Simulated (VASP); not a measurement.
# Li3Mg (Pm-3m) in VASP: single point with PBEsol

Aim: the single point of Li3Mg with PBEsol.

Everything below comes from runs of VASP 6.6.1. Logs are shortened: lines on timing, memory, paths and dates and some standing lists are left out, and cuts for length are marked.

### Step 1. The cell of the first run

The structure is cubic, space group Pm-3m (No. 221). The conventional cell has a = 4.303 Å, b = 4.303 Å, c = 4.303 Å, α = 90.00°, β = 90.00°, γ = 90.00°. Li (site symmetry 4/mmm) has 8 Li at 3.04 Å and 4 Mg at 3.04 Å within 4.0 Å. Mg (site symmetry m-3m) has 12 Li at 3.04 Å within 4.0 Å.

### Step 2. Single point, PBEsol

File INCAR:

```
SYSTEM = Li3Mg
ALGO = Normal
EDIFF = 1E-6
ENCUT = 750
GGA = PS
GGA_COMPAT = .FALSE.
ISIF = 2
ISMEAR = 1
LASPH = .TRUE.
LCHARG = .TRUE.
LELF = .TRUE.
LREAL = .FALSE.
LVHAR = .TRUE.
LWAVE = .FALSE.
NBANDS = 14
NELM = 120
PREC = Accurate
SIGMA = 0.15
```

File KPOINTS:

```
k-points
0
G
  5 5 5
  0 0 0
```

File POSCAR:

```
Li3Mg
1.0
    4.3034420000      0.0000000000      0.0000000000
    0.0000000000      4.3034420000      0.0000000000
    0.0000000000      0.0000000000      4.3034420000
Li Mg
3 1
Direct
    0.5000000000      0.5000000000      0.0000000000
    0.5000000000      0.0000000000      0.5000000000
    0.0000000000      0.5000000000      0.5000000000
    0.0000000000      0.0000000000      0.0000000000
```

Potentials or basis: VASP PAW PBE potentials, release 64 (Li_sv, Mg).

On the command line:

```console
$ cat potpaw_PBE.64/Li_sv/POTCAR potpaw_PBE.64/Mg/POTCAR > POTCAR
$ mpirun -np 1 vasp_std > vasp.out
```

OUTCAR:

```text
SYSTEM = Li3Mg
   EDIFF = 1E-6
   ENCUT = 750
   GGA = PS
   ISIF = 2
   ISMEAR = 1
   LASPH = .TRUE.
   LREAL = .FALSE.
   NELM = 120
   PREC = Accurate

 ion  position               nearest neighbor table
   1  0.500  0.500  0.000-   4 3.04   4 3.04   4 3.04   4 3.04
   2  0.500  0.000  0.500-   4 3.04   4 3.04   4 3.04   4 3.04
   3  0.000  0.500  0.500-   4 3.04   4 3.04   4 3.04   4 3.04
   4  0.000  0.000  0.000-   1 3.04   2 3.04   3 3.04   2 3.04   3 3.04   1 3.04   3 3.04   3 3.04
                             1 3.04   2 3.04   2 3.04   1 3.04

  LATTYP: Found a simple cubic cell.
 ALAT       =     4.3034420000

  Lattice vectors:

 A1 = (   4.3034420000,   0.0000000000,   0.0000000000)
 A2 = (   0.0000000000,   4.3034420000,   0.0000000000)
 A3 = (   0.0000000000,   0.0000000000,   4.3034420000)

Analysis of symmetry for initial positions (statically):
=====================================================================
 Subroutine PRICEL returns:
 Original cell was already a primitive cell.

 Routine SETGRP: Setting up the symmetry group for a
 simple cubic supercell.

 Subroutine GETGRP returns: Found 48 space group operations
 (whereof 48 operations were pure point group operations)
 out of a pool of 48 trial point group operations.

The static configuration has the point symmetry O_h .

Analysis of symmetry for dynamics (positions and initial velocities):
=====================================================================
 Subroutine PRICEL returns:
 Original cell was already a primitive cell.

 Routine SETGRP: Setting up the symmetry group for a
 simple cubic supercell.

 Subroutine GETGRP returns: Found 48 space group operations
 (whereof 48 operations were pure point group operations)
 out of a pool of 48 trial point group operations.

The dynamic configuration has the point symmetry O_h .

 Subroutine INISYM returns: Found 48 space group operations
 (whereof 48 operations are pure point group operations),
 and found     1 'primitive' translations

----------------------------------------------------------------------------------------

                                     Primitive cell

  volume of cell :      79.6981

  direct lattice vectors                    reciprocal lattice vectors
     4.303442000  0.000000000  0.000000000     0.232372134  0.000000000  0.000000000
     0.000000000  4.303442000  0.000000000     0.000000000  0.232372134  0.000000000
     0.000000000  0.000000000  4.303442000     0.000000000  0.000000000  0.232372134

  length of vectors
     4.303442000  4.303442000  4.303442000     0.232372134  0.232372134  0.232372134

  position of ions in fractional coordinates (direct lattice)
     0.500000000  0.500000000  0.000000000
     0.500000000  0.000000000  0.500000000
     0.000000000  0.500000000  0.500000000
     0.000000000  0.000000000  0.000000000

  ion indices of the primitive-cell ions
   primitive index   ion index
                 1           1
                 2           2
                 3           3
                 4           4

----------------------------------------------------------------------------------------

 KPOINTS: k-points

Automatic generation of k-mesh.
 Grid dimensions read from file:
 generate k-points for:    5    5    5

 Generating k-lattice:

  Cartesian coordinates                     Fractional coordinates (reciprocal lattice)
     0.046474427  0.000000000  0.000000000     0.200000000  0.000000000  0.000000000
     0.000000000  0.046474427  0.000000000     0.000000000  0.200000000  0.000000000
     0.000000000  0.000000000  0.046474427     0.000000000  0.000000000  0.200000000

  Length of vectors
     0.046474427  0.046474427  0.046474427

  Shift w.r.t. Gamma in fractional coordinates (k-lattice)
     0.000000000  0.000000000  0.000000000

 Subroutine IBZKPT returns following result:
 ===========================================

 Found     10 irreducible k-points:

 Following reciprocal coordinates:
            Coordinates               Weight
  0.000000  0.000000  0.000000      1.000000
  0.200000  0.000000  0.000000      6.000000
  0.400000  0.000000  0.000000      6.000000
  0.200000  0.200000  0.000000     12.000000
  0.400000  0.200000  0.000000     24.000000
  0.400000  0.400000  0.000000     12.000000
  0.200000  0.200000  0.200000      8.000000
  0.400000  0.200000  0.200000     24.000000
  0.400000  0.400000  0.200000     24.000000
  0.400000  0.400000  0.400000      8.000000
   k-points           NKPTS =     10   k-points in BZ     NKDIM =     10   number of bands    NBANDS=     14
   number of dos      NEDOS =    301   number of ions     NIONS =      4
   total plane-waves  NPLWV =  64000
   dimension x,y,z NGX =    40 NGY =   40 NGZ =   40
   dimension x,y,z NGXF=    80 NGYF=   80 NGZF=   80
   ions per type =               3   1
   NGX,Y,Z   is equivalent  to a cutoff of  15.45, 15.45, 15.45 a.u.
   NGXF,Y,Z  is equivalent  to a cutoff of  30.90, 30.90, 30.90 a.u.
 SYSTEM =  Li3Mg
   PREC   = accura    normal or accurate (medium, high low for compatibility)
   ISTART =      0    job   : 0-new  1-cont  2-samecut
   ICHARG =      2    charge: 1-file 2-atom 10-const
   ISPIN  =      1    spin polarized calculation?
   LNONCOLLINEAR =      F non collinear calculations
   LSORBIT =      F    spin-orbit coupling
   LASPH  =      T    aspherical Exc in radial PAW
   ENCUT  =  750.0 eV  55.12 Ry    7.42 a.u.   9.61  9.61  9.61*2*pi/ulx,y,z
   NELM   =    120;   NELMIN=  2; NELMDL= -5     # of ELM steps
   EDIFF  = 0.1E-05   stopping-criterion for ELM
   LREAL  =      F    real-space projection
   EDIFFG = 0.1E-04   stopping-criterion for IOM
   NSW    =      0    number of steps for IOM
   IBRION =     -1    ionic relax: 0-MD 1-quasi-New 2-CG
   NFREE  =      0    steps in history (QN), initial steepest desc. (CG)
   ISIF   =      2    stress and relaxation
   ISYM   =      2    0-nonsym 1-usesym 2-fastsym
   POTIM  = 0.5000    time-step for ionic-motion
   TEBEG  =    0.0;   TEEND  =   0.0 temperature during run
   PSTRESS=    0.0 pullay stress
   NELECT =      11.0000    total number of electrons
   NUPDOWN=      -1.0000    fix difference up-down
   EMIN   =  10.00;   EMAX   =-10.00  energy-range for DOS
   EFERMI =   0.00;   METHOD = LEGACY
   ISMEAR =     1;   SIGMA  =   0.15  broadening in eV -4-tet -1-fermi 0-gaus
   EFERMI_NEDOS =   21; number of points for ismear=-14 and -15
   IALGO  =     38    algorithm
   IMIX   =      4    mixing-type and parameters
     AMIX     =   0.40;   BMIX     =  1.00
     AMIX_MAG =   1.60;   BMIX_MAG =  1.00
  volume/ion in A,a.u.               =      19.92       134.46
  Fermi-wavevector in a.u.,A,eV,Ry     =   0.846038  1.598780  9.738778  0.715780
  Thomas-Fermi vector in A             =   1.961321
   LORBIT       =      0    0 simple, 1 ext, 2 COOP (PROOUT), +10 PAW based schemes
   GGA     = PS    functional components
   LHFCALC =     F    Hartree Fock is set to
   AEXX    =    0.0000 exact exchange contribution
   IVDW    =     0    specifies the selected vdW correction
   LEPSILON=     F    determine dielectric tensor
   LRPA    =     F    only Hartree local field effects (RPA)
 non-spin polarized calculation
 Methfessel and Paxton  Order N= 1 SIGMA  =   0.15
  energy-cutoff  :      750.00
  volume of cell :       79.70
 maximum number of plane-waves:      3759
 NGX is ok and might be reduce to    40
   NGX = 19   NGY = 19   NGZ = 19

 number of electron      11.0000011 magnetization

 Free energy of the ion-electron system (eV)
  ---------------------------------------------------
  ext. energy  EPLUGINS =         0.00000000
  ---------------------------------------------------
  free energy    TOTEN  =        -7.70865677 eV

  energy without entropy =       -7.71212508  energy(sigma->0) =       -7.70981287

 E-fermi :   1.3713     XC(G=0):  -7.5938

 val. band max:        1.2929480742   @ k =   0.2000   0.2000   0.2000
 cond. band min:       1.4596569848   @ k =   0.2000   0.2000   0.2000
 fundamental gap:      0.1667089106
 Fermi energy:         1.3712866737

 k-point     1 :       0.0000    0.0000    0.0000
  band No.  band energies     occupation
      1     -44.4343      2.00000
      2     -44.4136      2.00000
      3     -44.4136      2.00000
      4      -3.4919      2.00000
      5       2.3959     -0.00000
      6       2.3959     -0.00000
      7       2.3959     -0.00000
      8       4.8874      0.00000
      9       5.0810      0.00000
     10       5.0810      0.00000
     11       9.4247      0.00000
     12       9.4247      0.00000
     13       9.4247      0.00000
     14       9.9145      0.00000

 k-point     2 :       0.2000    0.0000    0.0000
  band No.  band energies     occupation
      1     -44.4325      2.00000
      2     -44.4153      2.00000
      3     -44.4135      2.00000
      4      -3.2394      2.00000
      5       0.9048      2.00010
      6       2.7063     -0.00000
      7       2.7063     -0.00000
      8       4.9707      0.00000
      9       5.1035      0.00000
     10       7.1027      0.00000
     11       7.3324      0.00000
     12       7.3324      0.00000
     13       9.2599      0.00000
     14       9.5496      0.00000
[... 105 lines left out ...]
      1     -44.4231      2.00000
      2     -44.4196      2.00000
      3     -44.4182      2.00000
      4      -1.2924      2.00000
      5       0.3080      2.00000
      6       0.4344      2.00000
      7       1.5155     -0.04122
      8       3.6202     -0.00000
      9       4.8874      0.00000
     10       5.1080      0.00000
     11       6.4337      0.00000
     12       9.5193      0.00000
     13      10.6201      0.00000
     14      10.7029      0.00000

 k-point    10 :       0.4000    0.4000    0.4000
  band No.  band energies     occupation
      1     -44.4216      2.00000
      2     -44.4196      2.00000
      3     -44.4196      2.00000
      4      -0.5148      2.00000
      5       0.7424      2.00000
      6       0.7424      2.00000
      7       1.0535      2.01071
      8       2.4336     -0.00000
      9       3.9461     -0.00000
     10       3.9461     -0.00000
     11       4.8228      0.00000
     12      12.5320      0.00000
     13      12.5320      0.00000
     14      12.8141      0.00000

------------------------ aborting loop because EDIFF is reached ----------------------------------------

  FORCE on cell =-STRESS in cart. coord.  units (eV):
  Direction    XX          YY          ZZ          XY          YZ          ZX
  --------------------------------------------------------------------------------------
  -------------------------------------------------------------------------------------
  Total        0.0422281      0.0422281      0.0422281      0.0000000     -0.0000000      0.0000000
  in kB        0.8489159      0.8489159      0.8489159      0.0000000     -0.0000000      0.0000000
  external PRESSURE =       0.8489159 kB  Pullay stress =       0.0000000 kB

 VOLUME and BASIS-vectors are now :
 -----------------------------------------------------------------------------
  energy-cutoff  :      750.00
  volume of cell :       79.70
      direct lattice vectors                 reciprocal lattice vectors
     4.303442000  0.000000000  0.000000000     0.232372134  0.000000000  0.000000000
     0.000000000  4.303442000  0.000000000     0.000000000  0.232372134  0.000000000
     0.000000000  0.000000000  4.303442000     0.000000000  0.000000000  0.232372134

 POSITION                                       TOTAL-FORCE (eV/Angst)
 -----------------------------------------------------------------------------------
      2.15172      2.15172      0.00000         0.000000      0.000000      0.000000
      2.15172      0.00000      2.15172         0.000000      0.000000      0.000000
      0.00000      2.15172      2.15172         0.000000      0.000000      0.000000
      0.00000      0.00000      0.00000         0.000000      0.000000      0.000000
 -----------------------------------------------------------------------------------
    total drift:                                0.000000      0.000000     -0.000000

  FREE ENERGIE OF THE ION-ELECTRON SYSTEM (eV)
  ---------------------------------------------------
  free  energy   TOTEN  =        -7.7086567664 eV

  energy  without entropy=       -7.7121250842  energy(sigma->0) =       -7.70981287
```

It took 25 s on 1 thread of Intel Xeon 8259CL, shared host; peak memory 0.24 GiB.

Results:

```
Free energy : -7.7087 eV
Pressure    : 0.1 GPa
```

Caveat: the PAW data sets were made with another functional, which shifts forces and pressure a little.
